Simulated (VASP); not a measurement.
# CaMg11F24 (a cell with a defect) (Sellaite) in VASP: notebook, part 2 of 2

VASP 6.6.1. The steps go on from the part before.

## 3. Single point, PBE

File INCAR:

```
PREC = Accurate
ENCUT = 520
EDIFF = 1E-7
ISMEAR = -1
SIGMA = 0.01
LREAL = Auto
LASPH = T
NELM = 60
ALGO = Fast
ISIF = 2
LWAVE = F
LCHARG = F
GGA = PE
NBANDS = 124
```

File KPOINTS:

```
regular mesh
0
Gamma
  3 3 2
```

File POSCAR:

```
CaMg11F24
1.0
    4.6250000000      4.6250000000      0.0000000000
   -4.6250000000      4.6250000000      0.0000000000
    0.0000000000      0.0000000000      9.1560000000
Ca Mg F
1 11 24
Direct
    0.0000000000      0.0000000000      0.0000000000
    0.0000000000      0.0000000000      0.3333333333
    0.0000000000      0.0000000000      0.6666666667
    0.5000000000      0.5000000000      0.0000000000
    0.5000000000      0.5000000000      0.3333333333
    0.5000000000      0.5000000000      0.6666666667
    0.5000000000      0.0000000000      0.1666666667
    0.5000000000      0.0000000000      0.5000000000
    0.5000000000      0.0000000000      0.8333333333
    0.0000000000      0.5000000000      0.1666666667
    0.0000000000      0.5000000000      0.5000000000
    0.0000000000      0.5000000000      0.8333333333
    0.3030000000      0.0000000000      0.0000000000
    0.3030000000      0.0000000000      0.3333333333
    0.3030000000      0.0000000000      0.6666666667
    0.8030000000      0.5000000000      0.0000000000
    0.8030000000      0.5000000000      0.3333333333
    0.8030000000      0.5000000000      0.6666666667
    0.5000000000      0.3030000000      0.1666666667
    0.5000000000      0.3030000000      0.5000000000
    0.5000000000      0.3030000000      0.8333333333
    0.0000000000      0.8030000000      0.1666666667
    0.0000000000      0.8030000000      0.5000000000
    0.0000000000      0.8030000000      0.8333333333
    0.6970000000      0.0000000000      0.0000000000
    0.6970000000      0.0000000000      0.3333333333
    0.6970000000      0.0000000000      0.6666666667
    0.1970000000      0.5000000000      0.0000000000
    0.1970000000      0.5000000000      0.3333333333
    0.1970000000      0.5000000000      0.6666666667
    0.5000000000      0.6970000000      0.1666666667
    0.5000000000      0.6970000000      0.5000000000
    0.5000000000      0.6970000000      0.8333333333
    0.0000000000      0.1970000000      0.1666666667
    0.0000000000      0.1970000000      0.5000000000
    0.0000000000      0.1970000000      0.8333333333
```

Potentials or basis: VASP PAW PBE potentials, release 64 (Ca_sv, Mg, F).

Run with:

```bash
$ cat potpaw_PBE.64/Ca_sv/POTCAR potpaw_PBE.64/Mg/POTCAR potpaw_PBE.64/F/POTCAR > POTCAR
$ mpirun -np 1 vasp_std > vasp.out
```

OUTCAR:

```text
PREC = Accurate
   ENCUT = 520
   EDIFF = 1E-7
   ISMEAR = -1
   LREAL = Auto
   LASPH = T
   NELM = 60
   ISIF = 2
   GGA = PE

 ion  position               nearest neighbor table
   1  0.000  0.000  0.000-  13 1.98  25 1.98  24 2.00  22 2.00  34 2.00  36 2.00   2 3.05   3 3.05

   2  0.000  0.000  0.333-  14 1.98  26 1.98  22 2.00  34 2.00  23 2.00  35 2.00   1 3.05   3 3.05
                             7 3.61  10 3.61  10 3.61   7 3.61   8 3.61  11 3.61  11 3.61   8 3.61
   3  0.000  0.000  0.667-  15 1.98  27 1.98  24 2.00  36 2.00  35 2.00  23 2.00   1 3.05   2 3.05
                             9 3.61  12 3.61  12 3.61   9 3.61  11 3.61  11 3.61   8 3.61   8 3.61
   4  0.500  0.500  0.000-  16 1.98  28 1.98  21 2.00  19 2.00  31 2.00  33 2.00   5 3.05   6 3.05
                            10 3.61  12 3.61   7 3.61   9 3.61   7 3.61   9 3.61  10 3.61  12 3.61
   5  0.500  0.500  0.333-  17 1.98  29 1.98  19 2.00  31 2.00  20 2.00  32 2.00   4 3.05   6 3.05
                             7 3.61  10 3.61   7 3.61  10 3.61   8 3.61   8 3.61  11 3.61  11 3.61
   6  0.500  0.500  0.667-  18 1.98  30 1.98  21 2.00  33 2.00  32 2.00  20 2.00   4 3.05   5 3.05
                             9 3.61  12 3.61   9 3.61  12 3.61   8 3.61  11 3.61  11 3.61   8 3.61
   7  0.500  0.000  0.167-  19 1.98  31 1.98  26 2.00  14 2.00  13 2.00  25 2.00   8 3.05   9 3.05
                             2 3.61   5 3.61   5 3.61   2 3.61   4 3.61   4 3.61
[... 1198 lines left out ...]
 [bands above 112 left out]

------------------------ aborting loop because EDIFF is reached ----------------------------------------

  FORCE on cell =-STRESS in cart. coord.  units (eV):
  Direction    XX          YY          ZZ          XY          YZ          ZX
  --------------------------------------------------------------------------------------
  -------------------------------------------------------------------------------------
  Total       21.0302790     21.0302790     25.1663050      1.9554874      0.0000000      0.0000000
  in kB       86.0193909     86.0193909    102.9368287      7.9984596      0.0000000      0.0000000
  external PRESSURE =      91.6585368 kB  Pullay stress =       0.0000000 kB

 VOLUME and BASIS-vectors are now :
 -----------------------------------------------------------------------------
  energy-cutoff  :      520.00
  volume of cell :      391.71
      direct lattice vectors                 reciprocal lattice vectors
     4.625000000  4.625000000  0.000000000     0.108108108  0.108108108  0.000000000
    -4.625000000  4.625000000  0.000000000    -0.108108108  0.108108108  0.000000000
     0.000000000  0.000000000  9.156000000     0.000000000  0.000000000  0.109217999

 POSITION                                       TOTAL-FORCE (eV/Angst)
 -----------------------------------------------------------------------------------
      0.00000      0.00000      0.00000        -0.000000      0.000000      0.000000
      0.00000      0.00000      3.05200         0.000000      0.000000      0.111144
      0.00000      0.00000      6.10400         0.000000      0.000000     -0.111144
      0.00000      4.62500      0.00000         0.000000      0.000000      0.000000
      0.00000      4.62500      3.05200         0.000000      0.000000      0.013733
      0.00000      4.62500      6.10400        -0.000000      0.000000     -0.013733
[... 28 lines left out ...]
     -0.91113      0.91113      4.57800        -0.008505      0.008505      0.000000
     -0.91113      0.91113      7.63000        -1.423032      1.423032     -2.453469
 -----------------------------------------------------------------------------------
    total drift:                                0.000000     -0.000000     -0.000000

  FREE ENERGIE OF THE ION-ELECTRON SYSTEM (eV)
  ---------------------------------------------------
  free  energy   TOTEN  =      -188.0285899316 eV

  energy  without entropy=     -188.0285899316  energy(sigma->0) =     -188.02858993
```

Run time: 10 min. Hardware: 1 thread of Intel Xeon 6975P-C (Granite Rapids), shared host; peak memory 0.57 GiB.

What came out:

```
Free energy            : -188.0286 eV
Pressure               : 9.2 GPa
Largest force          : 3.290 eV/Å
Band gap on the k mesh : 7.22 eV, direct
```

Forces on the atoms (eV/Å):
```
Ca   0.000  0.000  0.000
Mg   0.000  0.000  0.111
Mg   0.000  0.000 -0.111
Mg   0.000  0.000  0.000
Mg   0.000  0.000  0.014
Mg   0.000  0.000 -0.014
Mg   0.000  0.000 -0.056
Mg   0.000  0.000  0.000
Mg   0.000  0.000  0.056
Mg   0.000  0.000  0.132
Mg   0.000  0.000  0.000
Mg   0.000  0.000 -0.132
F    2.327  2.327  0.000
F   -0.017 -0.017 -0.017
F   -0.017 -0.017  0.017
F   -0.007 -0.007  0.000
F   -0.036 -0.036  0.004
F   -0.036 -0.036 -0.004
F    0.011 -0.011 -0.006
F    0.021 -0.021  0.000
F    0.011 -0.011  0.006
F    1.423 -1.423  2.453
F    0.009 -0.009  0.000
F    1.423 -1.423 -2.453
F   -2.327 -2.327  0.000
F    0.017  0.017 -0.017
F    0.017  0.017  0.017
F    0.007  0.007  0.000
F    0.036  0.036  0.004
F    0.036  0.036 -0.004
F   -0.011  0.011 -0.006
F   -0.021  0.021  0.000
F   -0.011  0.011  0.006
F   -1.423  1.423  2.453
F   -0.009  0.009  0.000
F   -1.423  1.423 -2.453
```

Stress tensor (GPa, compression positive):
```
 8.60  0.80  0.00
 0.80  8.60  0.00
 0.00  0.00 10.29
```

PBE gaps usually lie below the measured ones, often by a third to a half.

## 4. Single point, PBE

File INCAR:

```
SYSTEM = Mg12HF23
PREC = Accurate ; ENCUT = 520
EDIFF = 1E-7 ; ISMEAR = -1
SIGMA = 0.01 ; LREAL = Auto
LASPH = .TRUE. ; NELM = 100
ALGO = Fast ; ISIF = 2
LWAVE = .FALSE. ; LCHARG = .FALSE.
GGA = PE ; NBANDS = 117
```

File KPOINTS:

```
Automatic mesh
0
G
  3 3 2
  0 0 0
```

File POSCAR:

```
Mg12HF23
1.0
    4.6250000000      4.6250000000      0.0000000000
   -4.6250000000      4.6250000000      0.0000000000
    0.0000000000      0.0000000000      9.1560000000
Mg H F
12 1 23
Direct
    0.0060305386      0.0000000000      0.0000000000
   -0.0005693452      0.0000000000      0.3331616063
   -0.0005693452      0.0000000000      0.6668383937
    0.4996597496      0.5000000000      0.0000000000
    0.4994787944      0.5000000000      0.3332031332
    0.4994787944      0.5000000000      0.6667968668
    0.4970199394      0.0000000000      0.1644575473
    0.5002038118      0.0000000000      0.5000000000
    0.4970199394      0.0000000000      0.8355424527
    0.0003788953      0.5000000000      0.1665539747
   -0.0008477960      0.5000000000      0.5000000000
    0.0003788953      0.5000000000      0.8334460253
    0.3048622568      0.0000000000      0.0000000000
    0.3021792735      0.0000000000      0.3333532258
    0.3021792735      0.0000000000      0.6666467742
    0.8027082089      0.5000000000      0.0000000000
    0.8023548501      0.5000000000      0.3328163807
    0.8023548501      0.5000000000      0.6671836193
    0.4983073022      0.3026495962      0.1662006641
    0.5001416969      0.3027880844      0.5000000000
    0.4983073022      0.3026495962      0.8337993359
    0.0031389997      0.8028439499      0.1662170050
   -0.0014516385      0.8028439806      0.5000000000
    0.0031389997      0.8028439499      0.8337829950
    0.6991519720      0.0000000000      0.0000000000
    0.6962851530      0.0000000000      0.3318556014
    0.6962851530      0.0000000000      0.6681443986
    0.1971924366      0.5000000000      0.0000000000
    0.1968091882      0.5000000000      0.3336257318
    0.1968091882      0.5000000000      0.6663742682
    0.4983073022      0.6973504038      0.1662006641
    0.5001416969      0.6972119156      0.5000000000
    0.4983073022      0.6973504038      0.8337993359
    0.0031389997      0.1971560501      0.1662170050
   -0.0014516385      0.1971560194      0.5000000000
    0.0031389997      0.1971560501      0.8337829950
```

Potentials or basis: VASP PAW PBE potentials, release 64 (Mg, H, F).

Run with:

```bash
$ cat potpaw_PBE.64/Mg/POTCAR potpaw_PBE.64/H/POTCAR potpaw_PBE.64/F/POTCAR > POTCAR
$ mpirun -np 1 vasp_std > vasp.out
```

OUTCAR:

```text
SYSTEM = Mg12HF23
   PREC = Accurate
   ENCUT = 520
   EDIFF = 1E-7
   ISMEAR = -1
   LREAL = Auto
   LASPH = .TRUE.
   NELM = 100
   ISIF = 2
   GGA = PE

 ion  position               nearest neighbor table
   1  0.006  0.000  0.000-  13 1.95  22 1.99  24 1.99  34 1.99  36 1.99  25 2.01   2 3.05   3 3.05
                             7 3.55   9 3.55  10 3.61  12 3.61  10 3.61  12 3.61   7 3.65   9 3.65
   2  0.999  0.000  0.333-  14 1.98  26 1.98  23 2.00  35 2.00  34 2.00  22 2.00   1 3.05   3 3.06
                             7 3.60   8 3.60  10 3.61  10 3.61  11 3.61  11 3.61   8 3.61   7 3.63
   3  0.999  0.000  0.667-  15 1.98  27 1.98  23 2.00  35 2.00  24 2.00  36 2.00   1 3.05   2 3.06
                             9 3.60   8 3.60  12 3.61  12 3.61  11 3.61  11 3.61   8 3.61   9 3.63
   4  0.500  0.500  0.000-  28 1.98  16 1.98  21 2.00  19 2.00  31 2.00  33 2.00   5 3.05   6 3.05
                             7 3.60   9 3.60   7 3.60   9 3.60  10 3.60  12 3.60  10 3.61  12 3.61
   5  0.499  0.500  0.333-  29 1.98  17 1.98  20 2.00  32 2.00  31 2.00  19 2.00   4 3.05   6 3.05
                            10 3.60  11 3.61   8 3.61   8 3.61  11 3.61  10 3.61   7 3.62   7 3.62
   6  0.499  0.500  0.667-  30 1.98  18 1.98  20 2.00  32 2.00  21 2.00  33 2.00   4 3.05   5 3.05
                            12 3.60  11 3.61   8 3.61   8 3.61  11 3.61  12 3.61   9 3.62   9 3.62
   7  0.497  0.000  0.164-  13 1.96  19 1.98  31 1.98  25 2.00  14 2.00  26 2.01   9 3.01   8 3.07
[... 1146 lines left out ...]

  FORCE on cell =-STRESS in cart. coord.  units (eV):
  Direction    XX          YY          ZZ          XY          YZ          ZX
  --------------------------------------------------------------------------------------
  -------------------------------------------------------------------------------------
  Total        7.9269675      7.9269675      8.3927389     -0.7550936      0.0000000      0.0000000
  in kB       32.4233888     32.4233888     34.3285171     -3.0885322      0.0000000      0.0000000
  external PRESSURE =      33.0584316 kB  Pullay stress =       0.0000000 kB

 VOLUME and BASIS-vectors are now :
 -----------------------------------------------------------------------------
  energy-cutoff  :      520.00
  volume of cell :      391.71
      direct lattice vectors                 reciprocal lattice vectors
     4.625000000  4.625000000  0.000000000     0.108108108  0.108108108  0.000000000
    -4.625000000  4.625000000  0.000000000    -0.108108108  0.108108108  0.000000000
     0.000000000  0.000000000  9.156000000     0.000000000  0.000000000  0.109217999

 POSITION                                       TOTAL-FORCE (eV/Angst)
 -----------------------------------------------------------------------------------
      0.02789      0.02789      0.00000        -0.008580     -0.008580      0.000000
      4.62237      4.62237      3.05043        -0.009929     -0.009929     -0.003282
      4.62237      4.62237      6.10557        -0.009929     -0.009929      0.003282
     -0.00157      4.62343      0.00000         0.008785      0.008785      0.000000
     -0.00241      4.62259      3.05081        -0.002437     -0.002437      0.003439
     -0.00241      4.62259      6.10519        -0.002437     -0.002437     -0.003439
[... 28 lines left out ...]
      3.70644      5.53013      4.57800        -0.005778      0.002038      0.000000
     -0.89733      0.92636      7.63412        -0.005321      0.000765      0.000598
 -----------------------------------------------------------------------------------
    total drift:                               -0.008692     -0.008692     -0.000003

  FREE ENERGIE OF THE ION-ELECTRON SYSTEM (eV)
  ---------------------------------------------------
  free  energy   TOTEN  =      -185.5536239901 eV

  energy  without entropy=     -185.5536239901  energy(sigma->0) =     -185.55362399
```

OSZICAR:

```text
N       E                     dE             d eps       ncg     rms          rms(c)
DAV:   1     0.128105376494E+04    0.12811E+04   -0.10337E+05  1912   0.150E+03
DAV:   2    -0.124321835568E+03   -0.14054E+04   -0.13814E+04  2200   0.357E+02
DAV:   3    -0.200098986802E+03   -0.75777E+02   -0.75522E+02  2168   0.858E+01
DAV:   4    -0.200729990396E+03   -0.63100E+00   -0.63030E+00  2144   0.892E+00
DAV:   5    -0.200734919518E+03   -0.49291E-02   -0.49269E-02  2184   0.776E-01    0.243E+01
RMM:   6    -0.185051049514E+03    0.15684E+02   -0.60848E+01  1949   0.233E+01    0.708E+00
RMM:   7    -0.185423099085E+03   -0.37205E+00   -0.44644E+00  2184   0.556E+00    0.506E+00
RMM:   8    -0.185563024203E+03   -0.13993E+00   -0.68778E-01  2052   0.353E+00    0.104E+00
RMM:   9    -0.185549704010E+03    0.13320E-01   -0.64587E-02  2208   0.827E-01    0.508E-01
RMM:  10    -0.185556331808E+03   -0.66278E-02   -0.91530E-02  2181   0.896E-01    0.465E-01
RMM:  11    -0.185553463552E+03    0.28683E-02   -0.13435E-02  2222   0.381E-01    0.204E-02
RMM:  12    -0.185553748124E+03   -0.28457E-03   -0.20953E-03  2240   0.162E-01    0.828E-02
RMM:  13    -0.185553622213E+03    0.12591E-03   -0.31960E-04  2237   0.577E-02    0.133E-02
RMM:  14    -0.185553623934E+03   -0.17213E-05   -0.64511E-05  2248   0.250E-02    0.312E-03
RMM:  15    -0.185553623933E+03    0.15334E-08   -0.44217E-06  2248   0.629E-03    0.753E-04
RMM:  16    -0.185553623990E+03   -0.57342E-07   -0.88952E-07  1911   0.222E-03
   1 F= -.18555362E+03 E0= -.18555362E+03  d E =-.206824E-14
```

Run time: 7 min. Hardware: 1 thread of Intel Xeon Platinum 8488C (Sapphire Rapids), shared host; peak memory 0.56 GiB.

What came out:

```yaml
Free_energy: -185.5536 eV
Pressure: 3.3 GPa
Largest_force: 0.042 eV/Å
Band_gap_on_the_k_mesh: 6.00 eV, indirect (least direct gap 6.15 eV)
```

Forces in eV/Å, atoms in the order of the input:
```
Mg  -0.009 -0.009  0.000
Mg  -0.010 -0.010 -0.003
Mg  -0.010 -0.010  0.003
Mg   0.009  0.009  0.000
Mg  -0.002 -0.002  0.003
Mg  -0.002 -0.002 -0.003
Mg   0.006  0.006  0.017
Mg   0.008  0.008  0.000
Mg   0.006  0.006 -0.017
Mg   0.001  0.001  0.004
Mg   0.002  0.002  0.000
Mg   0.001  0.001 -0.004
H    0.024  0.024  0.000
F    0.005  0.005  0.007
F    0.005  0.005 -0.007
F   -0.006 -0.006  0.000
F   -0.002 -0.002 -0.015
F   -0.002 -0.002  0.015
F    0.002 -0.003 -0.003
F    0.001  0.002  0.000
F    0.002 -0.003  0.003
F    0.001 -0.005 -0.001
F    0.002 -0.006  0.000
F    0.001 -0.005  0.001
F   -0.030 -0.030  0.000
F    0.010  0.010  0.005
F    0.010  0.010 -0.005
F   -0.004 -0.004  0.000
F    0.001  0.001  0.008
F    0.001  0.001 -0.008
F   -0.003  0.002 -0.003
F    0.002  0.001  0.000
F   -0.003  0.002  0.003
F   -0.005  0.001 -0.001
F   -0.006  0.002  0.000
F   -0.005  0.001  0.001
```
